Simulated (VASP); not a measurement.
# MnAu4: input slips in a magnetic run and what they do

Some runs on the magnet MnAu4 get a fault in the input on purpose. Which of them show, and how? The starting structure is a computed structure from the Materials Project. The reference starts from ferromagnetic moments.

Method: Kohn-Sham DFT with plane waves and PAW; PBEsol, in VASP 6.6.1.

### 1. Starting point

Symmetry: I4/m, No. 87, tetragonal system. The conventional cell has a = 6.531 Å, b = 6.531 Å, c = 4.002 Å, α = 90.00°, β = 90.00°, γ = 90.00°. Au has 9 Au at 2.85 to 2.98 Å and 3 Mn at 2.86 to 2.93 Å nearest. Nearest to Mn lie 12 Au at 2.86 to 2.93 Å. Farther neighbours are not listed.

Coordinates:

```cif
data_structure
_symmetry_space_group_name_H-M 'I4/m'
_symmetry_Int_Tables_number 87
_cell_length_a 6.5306
_cell_length_b 6.5306
_cell_length_c 4.0021
_cell_angle_alpha 90.000
_cell_angle_beta 90.000
_cell_angle_gamma 90.000
_cell_volume 170.68
loop_
_atom_site_label
_atom_site_type_symbol
_atom_site_symmetry_multiplicity
_atom_site_Wyckoff_symbol
_atom_site_fract_x
_atom_site_fract_y
_atom_site_fract_z
_atom_site_occupancy
Au1 Au 8 h 0.20461 0.39846 0.00000 1
Mn1 Mn 2 a 0.00000 0.00000 0.00000 1
```

### 2. Reference run

INCAR

```
SYSTEM = MnAu4
PREC = Accurate
ENCUT = 400
EDIFF = 1E-07
NELM = 200
ISMEAR = 1
SIGMA = 0.15
LREAL = .FALSE.
ALGO = Normal
GGA = PS
NBANDS = 40
ISPIN = 2
MAGMOM = 0 0 0 0 4.8
LASPH = .TRUE.
LMAXMIX = 4
LORBIT = 11
LWAVE = .FALSE.
LCHARG = .FALSE.
KPAR = 8
```

POSCAR

```
MnAu4
1.0
   -3.2652766479      3.2652766479      2.0010586799
    3.2652766479     -3.2652766479      2.0010586799
    3.2652766479      3.2652766479     -2.0010586799
Au Mn
4 1
Direct
    0.6015449650      0.2046117350      0.8061567000
    0.7953882650      0.6015449650      0.3969332300
    0.2046117350      0.3984550350      0.6030667700
    0.3984550350      0.7953882650      0.1938433000
    0.0000000000      0.0000000000      0.0000000000
```

KPOINTS

```
Automatic mesh
0
Gamma
10 10 10
0 0 0
```

Potentials, in the order of the species: Au and Mn_pv (PBE family, release 64).

On the command line:

```sh
$ mpirun -np 8 vasp_std
```

What it wrote:

```text
[banner, memory and clock lines left out]
running    8 mpi-ranks, on    1 nodes
 distrk:  each k-point on    1 cores,    8 groups
 distr:  one band on    1 cores,    1 groups

 POSCAR found type information on POSCAR AuMn
 POSCAR found :  2 types and       5 ions
|                                                                             |
|           W    W    AA    RRRRR   N    N  II  N    N   GGGG   !!!           |
|           W    W   A  A   R    R  NN   N  II  NN   N  G    G  !!!           |
|           W    W  A    A  R    R  N N  N  II  N N  N  G       !!!           |
|           W WW W  AAAAAA  RRRRR   N  N N  II  N  N N  G  GGG   !            |
|           WW  WW  A    A  R   R   N   NN  II  N   NN  G    G                |
|           W    W  A    A  R    R  N    N  II  N    N   GGGG   !!!           |
|                                                                             |
|     For optimal performance we recommend to set                             |
|       NCORE = 2 up to number-of-cores-per-socket                            |
|     NCORE specifies how many cores store one orbital (NPAR=cpu/NCORE).      |
|     This setting can greatly improve the performance of VASP for DFT.       |
|     The default, NCORE=1 might be grossly inefficient on modern             |
|     multi-core architectures or massively parallel machines. Do your        |
|     Unfortunately you need to use the default for GW and RPA                |
|     calculations (for HF NCORE is supported but not extensively tested      |
|     yet).                                                                   |
|                                                                             |

|                                                                             |
|               ----> ADVICE to this user running VASP <----                  |
|                                                                             |
|     You enforced a specific xc type in the INCAR file but a different       |
|     [... a line on the potential file left out ...]
|     I HOPE YOU KNOW WHAT YOU ARE DOING!                                     |
|                                                                             |

 LDA part: xc-table for (Slater+PW92), standard interpolation
 POSCAR, INCAR and KPOINTS ok, starting setup
 FFT: planning ... GRIDC
 FFT: planning ... GRID_SOFT
 FFT: planning ... GRID
 WAVECAR not read
 entering main loop
       N       E                     dE             d eps       ncg     rms          rms(c)
DAV:   1     0.399851666382E+03    0.39985E+03   -0.25252E+04 24848   0.121E+03
DAV:   2    -0.120054760287E+02   -0.41186E+03   -0.38865E+03 23840   0.331E+02
DAV:   3    -0.276414659579E+02   -0.15636E+02   -0.15362E+02 26392   0.716E+01
DAV:   4    -0.278153409943E+02   -0.17388E+00   -0.17379E+00 25064   0.757E+00
DAV:   5    -0.278182818909E+02   -0.29409E-02   -0.29408E-02 26656   0.101E+00    0.200E+01
DAV:   6    -0.260164823069E+02    0.18018E+01   -0.10299E+01 24432   0.255E+01    0.130E+01
DAV:   7    -0.260260935050E+02   -0.96112E-02   -0.82415E+00 25456   0.315E+01    0.119E+01
DAV:   8    -0.256087809762E+02    0.41731E+00   -0.15335E+00 25360   0.860E+00    0.521E+00
DAV:   9    -0.256018859061E+02    0.68951E-02   -0.15991E-01 28584   0.341E+00    0.214E+00
DAV:  10    -0.256128143338E+02   -0.10928E-01   -0.25672E-02 25416   0.136E+00    0.413E-01
DAV:  11    -0.256140994440E+02   -0.12851E-02   -0.23963E-03 27032   0.494E-01    0.115E-01
DAV:  12    -0.256142217222E+02   -0.12228E-03   -0.21693E-04 25648   0.896E-02    0.388E-02
DAV:  13    -0.256142206571E+02    0.10651E-05   -0.23215E-05 26520   0.302E-02    0.153E-02
DAV:  14    -0.256142207576E+02   -0.10049E-06   -0.61386E-06 25688   0.137E-02    0.708E-03
DAV:  15    -0.256142209076E+02   -0.14997E-06   -0.64433E-07 25752   0.657E-03    0.388E-03
DAV:  16    -0.256142211277E+02   -0.22009E-06   -0.68262E-08 14824   0.154E-03    0.141E-03
DAV:  17    -0.256142211095E+02    0.18148E-07   -0.13938E-08 13072   0.920E-04
   1 F= -.25614221E+02 E0= -.25614227E+02  d E =0.171450E-04  mag=     4.1461
```

The job ended after 2.2 min (8 MPI ranks of AMD EPYC 7R43, shared host; peak memory 4.8 GiB).

Lines that name or quote the potential files are left out of all logs, and their timing lines are given in words.

OUTCAR, selected parts (step 2):

```text
ion  position               nearest neighbor table
   1  0.602  0.205  0.806-   4 2.85   4 2.85   5 2.86   5 2.86   2 2.88   3 2.88   3 2.91   2 2.91
                             2 2.91   3 2.91   5 2.93   4 2.98
   2  0.795  0.602  0.397-   3 2.85   3 2.85   5 2.86   5 2.86   4 2.88   1 2.88   1 2.91   4 2.91
                             4 2.91   1 2.91   5 2.93   3 2.98
   3  0.205  0.398  0.603-   2 2.85   2 2.85   5 2.86   5 2.86   4 2.88   1 2.88   1 2.91   4 2.91
                             1 2.91   4 2.91   5 2.93   2 2.98
   4  0.398  0.795  0.194-   1 2.85   1 2.85   5 2.86   5 2.86   2 2.88   3 2.88   2 2.91   3 2.91
                             2 2.91   3 2.91   5 2.93   1 2.98
   5  0.000  0.000  0.000-   2 2.86   1 2.86   4 2.86   2 2.86   3 2.86   1 2.86   4 2.86   3 2.86
                             2 2.93   3 2.93   1 2.93   4 2.93

  LATTYP: Found a body centered tetragonal cell.
 ALAT       =     6.5305532958
 C/A-ratio  =     0.6128297525

 Subroutine GETGRP returns: Found  8 space group operations
 (whereof  8 operations were pure point group operations)

The static configuration has the point symmetry C_4h.

 Found    144 irreducible k-points:

   k-points           NKPTS =    144   k-points in BZ     NKDIM =    144   number of bands    NBANDS=     40

   dimension x,y,z NGX =    36 NGY =   36 NGZ =   36
   dimension x,y,z NGXF=    72 NGYF=   72 NGZF=   72

   ENCUT  =  400.0 eV  29.40 Ry    5.42 a.u.   8.21  8.21  8.21*2*pi/ulx,y,z

   NELECT =      57.0000    total number of electrons

 k-points in reciprocal lattice and weights: Automatic mesh
   0.00000000  0.00000000  0.00000000       0.001
   0.10000000  0.00000000  0.00000000       0.008
   0.20000000  0.00000000  0.00000000       0.008
   0.30000000  0.00000000  0.00000000       0.008
   0.40000000 -0.00000000  0.00000000       0.008
   0.50000000  0.00000000  0.00000000       0.004
   0.10000000  0.10000000  0.00000000       0.008
   0.20000000  0.10000000  0.00000000       0.008
  -0.10000000 -0.20000000  0.00000000       0.008
[...]
-0.40000000 -0.40000000  0.40000000       0.002
   0.50000000  0.50000000  0.50000000       0.001

 average (electrostatic) potential at core
       1 -64.7956       2 -64.7956       3 -64.7956       4 -64.7956       5 -65.9407

 E-fermi :   8.6897

 spin component 1
 k-point     1 :       0.0000    0.0000    0.0000
  band No.  band energies     occupation
    ...
     25       6.3979      1.00000
     26       6.5197      1.00000
     27       6.5922      1.00000
     28       6.9471      1.00000
     29       6.9471      1.00000
     30       9.7634     -0.00000
     31      10.3323     -0.00000
     32      10.3323     -0.00000
     33      11.0348     -0.00000
     34      15.7758      0.00000
    ...

 k-point     2 :       0.1000    0.0000    0.0000
  band No.  band energies     occupation
    ...
     25       6.2008      1.00000
     26       6.6098      1.00000
     27       6.6867      1.00000
     28       6.9286      1.00000
     29       6.9692      1.00000
     30       9.5097     -0.00000
     31      10.0203     -0.00000
     32      10.9541     -0.00000
     33      11.6411     -0.00000
     34      13.9888      0.00000
    ...

 k-point     3 :       0.2000    0.0000    0.0000
  band No.  band energies     occupation
    ...
     25       6.1073      1.00000
     26       6.6463      1.00000
     27       6.7810      1.00000
     28       6.8647      1.00000
     29       6.9136      1.00000
     30       9.2900     -0.00000
     31       9.6600     -0.00000
     32      11.6932      0.00000
     33      12.1106      0.00000
     34      12.6349      0.00000
    ...

 k-point     4 :       0.3000    0.0000    0.0000
  band No.  band energies     occupation
    ...
     25       6.1554      1.00000
     26       6.5138      1.00000
     27       6.6933      1.00000
     28       6.8083      1.00000
     29       6.8782      1.00000
     30       8.9696     -0.01204
     31       9.4393     -0.00000
     32       9.8652     -0.00000
     33      11.4079     -0.00000
     34      12.4883      0.00000
    ...

 k-point     5 :       0.4000   -0.0000    0.0000
  band No.  band energies     occupation
    ...
     27       6.5642      1.00000
     28       6.7567      1.00000
     29       6.8660      1.00000
     30       8.1428      1.00000
     31       8.3031      1.00081
     32       9.7789     -0.00000
     33      10.6768     -0.00000
     34      11.9887      0.00000
     35      13.8593      0.00000
     36      14.4908      0.00000
    ...

 k-point     6 :       0.5000    0.0000    0.0000
  band No.  band energies     occupation
    ...
     27       6.8273      1.00000
     28       6.9345      1.00000
     29       6.9939      1.00000
     30       7.2527      1.00000
     31       7.6343      1.00000
     32      10.1223     -0.00000
     33      10.2157     -0.00000
     34      11.8403      0.00000
     35      14.0207      0.00000
     36      14.1285      0.00000
    ...

  Total       -3.3446737     -3.3446737     -3.3394913      0.0000001      0.0000000      0.0000000
  in kB      -62.7920352    -62.7920352    -62.6947417      0.0000018      0.0000000      0.0000000
  external PRESSURE =     -62.7596040 kB  Pullay stress =       0.0000000 kB

  energy-cutoff  :      400.00
  volume of cell :       85.34
      direct lattice vectors                 reciprocal lattice vectors
    -3.265276648  3.265276648  2.001058680     0.000000000  0.153126382  0.249867735
     3.265276648 -3.265276648  2.001058680     0.153126382  0.000000000  0.249867735
     3.265276648  3.265276648 -2.001058680     0.153126382  0.153126382  0.000000000

 POSITION                                       TOTAL-FORCE (eV/Angst)
 -----------------------------------------------------------------------------------
      1.33623      3.92842      0.00000         0.013749      0.004055     -0.000000
      0.66314      1.92905      2.00106         0.004055     -0.013749      0.000000
      2.60213      1.33623     -0.00000        -0.004055      0.013749     -0.000000
      1.92905     -0.66314      2.00106        -0.013749     -0.004055      0.000000
      0.00000      0.00000      0.00000         0.000000     -0.000000      0.000000
 -----------------------------------------------------------------------------------
    total drift:                                0.000000      0.000000      0.000000

  FREE ENERGIE OF THE ION-ELECTRON SYSTEM (eV)
  ---------------------------------------------------
  free  energy   TOTEN  =       -25.6142211095 eV

  energy  without entropy=      -25.6142382545  energy(sigma->0) =      -25.61422682

 total charge
# of ion       s       p       d       tot
------------------------------------------
    1        0.573   0.371   8.706   9.650
    2        0.573   0.371   8.706   9.650
    3        0.573   0.371   8.706   9.650
    4        0.573   0.371   8.706   9.650
    5        0.247   6.185   4.927  11.358
--------------------------------------------------
tot          2.540   7.669  39.749  49.958

 magnetization (x)
# of ion       s       p       d       tot
------------------------------------------
    1       -0.019  -0.014   0.051   0.017
    2       -0.019  -0.014   0.051   0.017
    3       -0.019  -0.014   0.051   0.017
    4       -0.019  -0.014   0.051   0.017
    5        0.029   0.023   3.900   3.952
--------------------------------------------------
tot         -0.048  -0.033   4.102   4.022

[... 6 further parts left out ...]
```

The cell holds one magnetic atom, so no antiferromagnetic order fits into it. The PAW data sets were made with PBE, which is usual practice but a small mismatch for other functionals. At this level the cell is under a tension of 6.3 GPa, so at these settings it is away from equilibrium.

Reference: the moments inside the Mn spheres have a mean size of 3.95 μB, and the cell carries 4.15 μB, with no gap.

### 3. Run with a total moment fixed by a leftover tag

A slip made on purpose: a total moment fixed by a leftover tag. Against step 2 the input has NUPDOWN = 0 (also changed: NELM).

Edit INCAR of step 2 so:

```diff
@@ -4,3 +4,3 @@
 EDIFF = 1E-07
-NELM = 200
+NELM = 60
 ISMEAR = 1
@@ -19 +19,2 @@
 KPAR = 8
+NUPDOWN = 0
```

POSCAR is that of step 2.

KPOINTS is that of step 2.

On the command line:

```sh
$ mpirun -np 8 vasp_std
```

What it wrote:

```text
[banner, memory and clock lines left out]
running    8 mpi-ranks, on    1 nodes
[...]
[... a notice as in an earlier step ...]

 [... a notice as in an earlier step ...]

 LDA part: xc-table for (Slater+PW92), standard interpolation
 POSCAR, INCAR and KPOINTS ok, starting setup
[...]
entering main loop
       N       E                     dE             d eps       ncg     rms          rms(c)
DAV:   1     0.400926658596E+03    0.40093E+03   -0.25252E+04 24848   0.121E+03
DAV:   2    -0.808402752627E+01   -0.40901E+03   -0.38774E+03 23840   0.331E+02
DAV:   3    -0.237119084606E+02   -0.15628E+02   -0.15281E+02 26392   0.709E+01
DAV:   4    -0.238953210372E+02   -0.18341E+00   -0.18329E+00 25064   0.768E+00
[...]
DAV:  27    -0.236609898106E+02    0.25861E-06   -0.12762E-06 12920   0.246E-03    0.714E-04
DAV:  28    -0.236609901224E+02   -0.31183E-06   -0.34219E-08 12048   0.117E-03    0.881E-05
DAV:  29    -0.236609901584E+02   -0.35964E-07   -0.45152E-09 11968   0.272E-04
   1 F= -.23660990E+02 E0= -.23661216E+02  d E =0.676699E-03  mag=    -0.0000
```

It took 4.1 min on 8 MPI ranks; peak memory 4.8 GiB; 33 min of CPU time.

Parts of OUTCAR (step 3):

```text
  Total       -5.5109376     -5.5109376     -5.3989324     -0.0000001      0.0000000      0.0000000
  in kB     -103.4609096   -103.4609096   -101.3581544     -0.0000016      0.0000000      0.0000000
  external PRESSURE =    -102.7599912 kB  Pullay stress =       0.0000000 kB

 POSITION                                       TOTAL-FORCE (eV/Angst)
 -----------------------------------------------------------------------------------
      1.33623      3.92842      0.00000         0.161643      0.067275      0.000000
      0.66314      1.92905      2.00106         0.067275     -0.161643      0.000000
      2.60213      1.33623     -0.00000        -0.067275      0.161643      0.000000
      1.92905     -0.66314      2.00106        -0.161643     -0.067275     -0.000000
      0.00000      0.00000      0.00000         0.000000     -0.000000     -0.000000
 -----------------------------------------------------------------------------------
    total drift:                                0.000000      0.000000      0.000000

  FREE ENERGIE OF THE ION-ELECTRON SYSTEM (eV)
  ---------------------------------------------------
  free  energy   TOTEN  =       -23.6609901584 eV

  energy  without entropy=      -23.6616668573  energy(sigma->0) =      -23.66121572

 magnetization (x)
# of ion       s       p       d       tot
------------------------------------------
    1        0.005  -0.002  -0.015  -0.011
    2        0.005  -0.002  -0.015  -0.011
    3        0.005  -0.002  -0.015  -0.011
    4        0.005  -0.002  -0.015  -0.011
    5       -0.001   0.000   0.029   0.028
--------------------------------------------------
tot          0.019  -0.006  -0.030  -0.018

[... 2 parts as in an earlier step ...]

[... 1 further part left out ...]
[key lines of the parts left out:]
E-fermi :   8.5104
```

A total moment fixed by a leftover tag: the moments inside the Mn spheres have a mean size of 0.03 μB, and the cell carries 0.00 μB.

### 4. Run with spin polarisation switched off

A slip made on purpose: spin polarisation switched off. Against step 2 the input has no ISPIN and no MAGMOM (also changed: NELM, NBANDS and LMAXMIX).

Edit INCAR of step 3 so:

```diff
@@ -10,7 +10,4 @@
 GGA = PS
-NBANDS = 40
-ISPIN = 2
-MAGMOM = 0 0 0 0 4.8
+NBANDS = 35
 LASPH = .TRUE.
-LMAXMIX = 4
 LORBIT = 11
@@ -19,2 +16 @@
 KPAR = 8
-NUPDOWN = 0
```

POSCAR is that of step 3.

KPOINTS is that of step 3.

On the command line:

```sh
$ mpirun -np 8 vasp_std
```

What it wrote:

```text
[... set-up lines as in an earlier step ...]
 entering main loop
       N       E                     dE             d eps       ncg     rms          rms(c)
DAV:   1     0.400806529741E+03    0.40081E+03   -0.25938E+04 11088   0.138E+03
DAV:   2    -0.705111967572E+01   -0.40786E+03   -0.39236E+03 10691   0.363E+02
DAV:   3    -0.261042241313E+02   -0.19053E+02   -0.18421E+02 11168   0.798E+01
DAV:   4    -0.264640860211E+02   -0.35986E+00   -0.35850E+00 10942   0.109E+01
[...]
DAV:  15    -0.234525713960E+02   -0.55992E-06   -0.32672E-06 11084   0.697E-03    0.274E-03
DAV:  16    -0.234525711219E+02    0.27403E-06   -0.24851E-07  5633   0.330E-03    0.248E-03
DAV:  17    -0.234525710311E+02    0.90845E-07   -0.81670E-08  5271   0.157E-03
   1 F= -.23452571E+02 E0= -.23446752E+02  d E =-.174581E-01
```

It took 68 s on 8 MPI ranks; peak memory 2.8 GiB.

OUTCAR, selected parts (step 4):

```text
  Total       -6.6175496     -6.6175496     -6.3357494      0.0000001      0.0000000     -0.0000000
  in kB     -124.2361569   -124.2361569   -118.9457124      0.0000027      0.0000000     -0.0000000
  external PRESSURE =    -122.4726754 kB  Pullay stress =       0.0000000 kB

 POSITION                                       TOTAL-FORCE (eV/Angst)
 -----------------------------------------------------------------------------------
      1.33623      3.92842      0.00000         0.218882      0.135878      0.000000
      0.66314      1.92905      2.00106         0.135878     -0.218882      0.000000
      2.60213      1.33623     -0.00000        -0.135878      0.218882     -0.000000
      1.92905     -0.66314      2.00106        -0.218882     -0.135878     -0.000000
      0.00000      0.00000      0.00000        -0.000000      0.000000     -0.000000
 -----------------------------------------------------------------------------------
    total drift:                                0.000000      0.000000      0.000000

  FREE ENERGIE OF THE ION-ELECTRON SYSTEM (eV)
  ---------------------------------------------------
  free  energy   TOTEN  =       -23.4525710311 eV

  energy  without entropy=      -23.4351129587  energy(sigma->0) =      -23.44675167

[... 1 part as in an earlier step ...]

[... 2 further parts left out ...]
[key lines of the parts left out:]
E-fermi :   8.4898
```

Without spin polarisation there are no moments by construction; the energy lies +433.5 meV an atom from the reference.

(Part 1 of 2 ends here.)

[Lines on the potential files, build, host, timing and source positions are cut from VASP's logs without a mark.]

[Logs are printed without paths, hosts, clocks, repeated set-up lines and the standing remarks that a program may print on its own settings, such as how far it seeks lower states.]

[Hosts, paths, dates, database ids (printed as entryN), source tags and the programs' standing remarks are cut or masked in the printed files.]
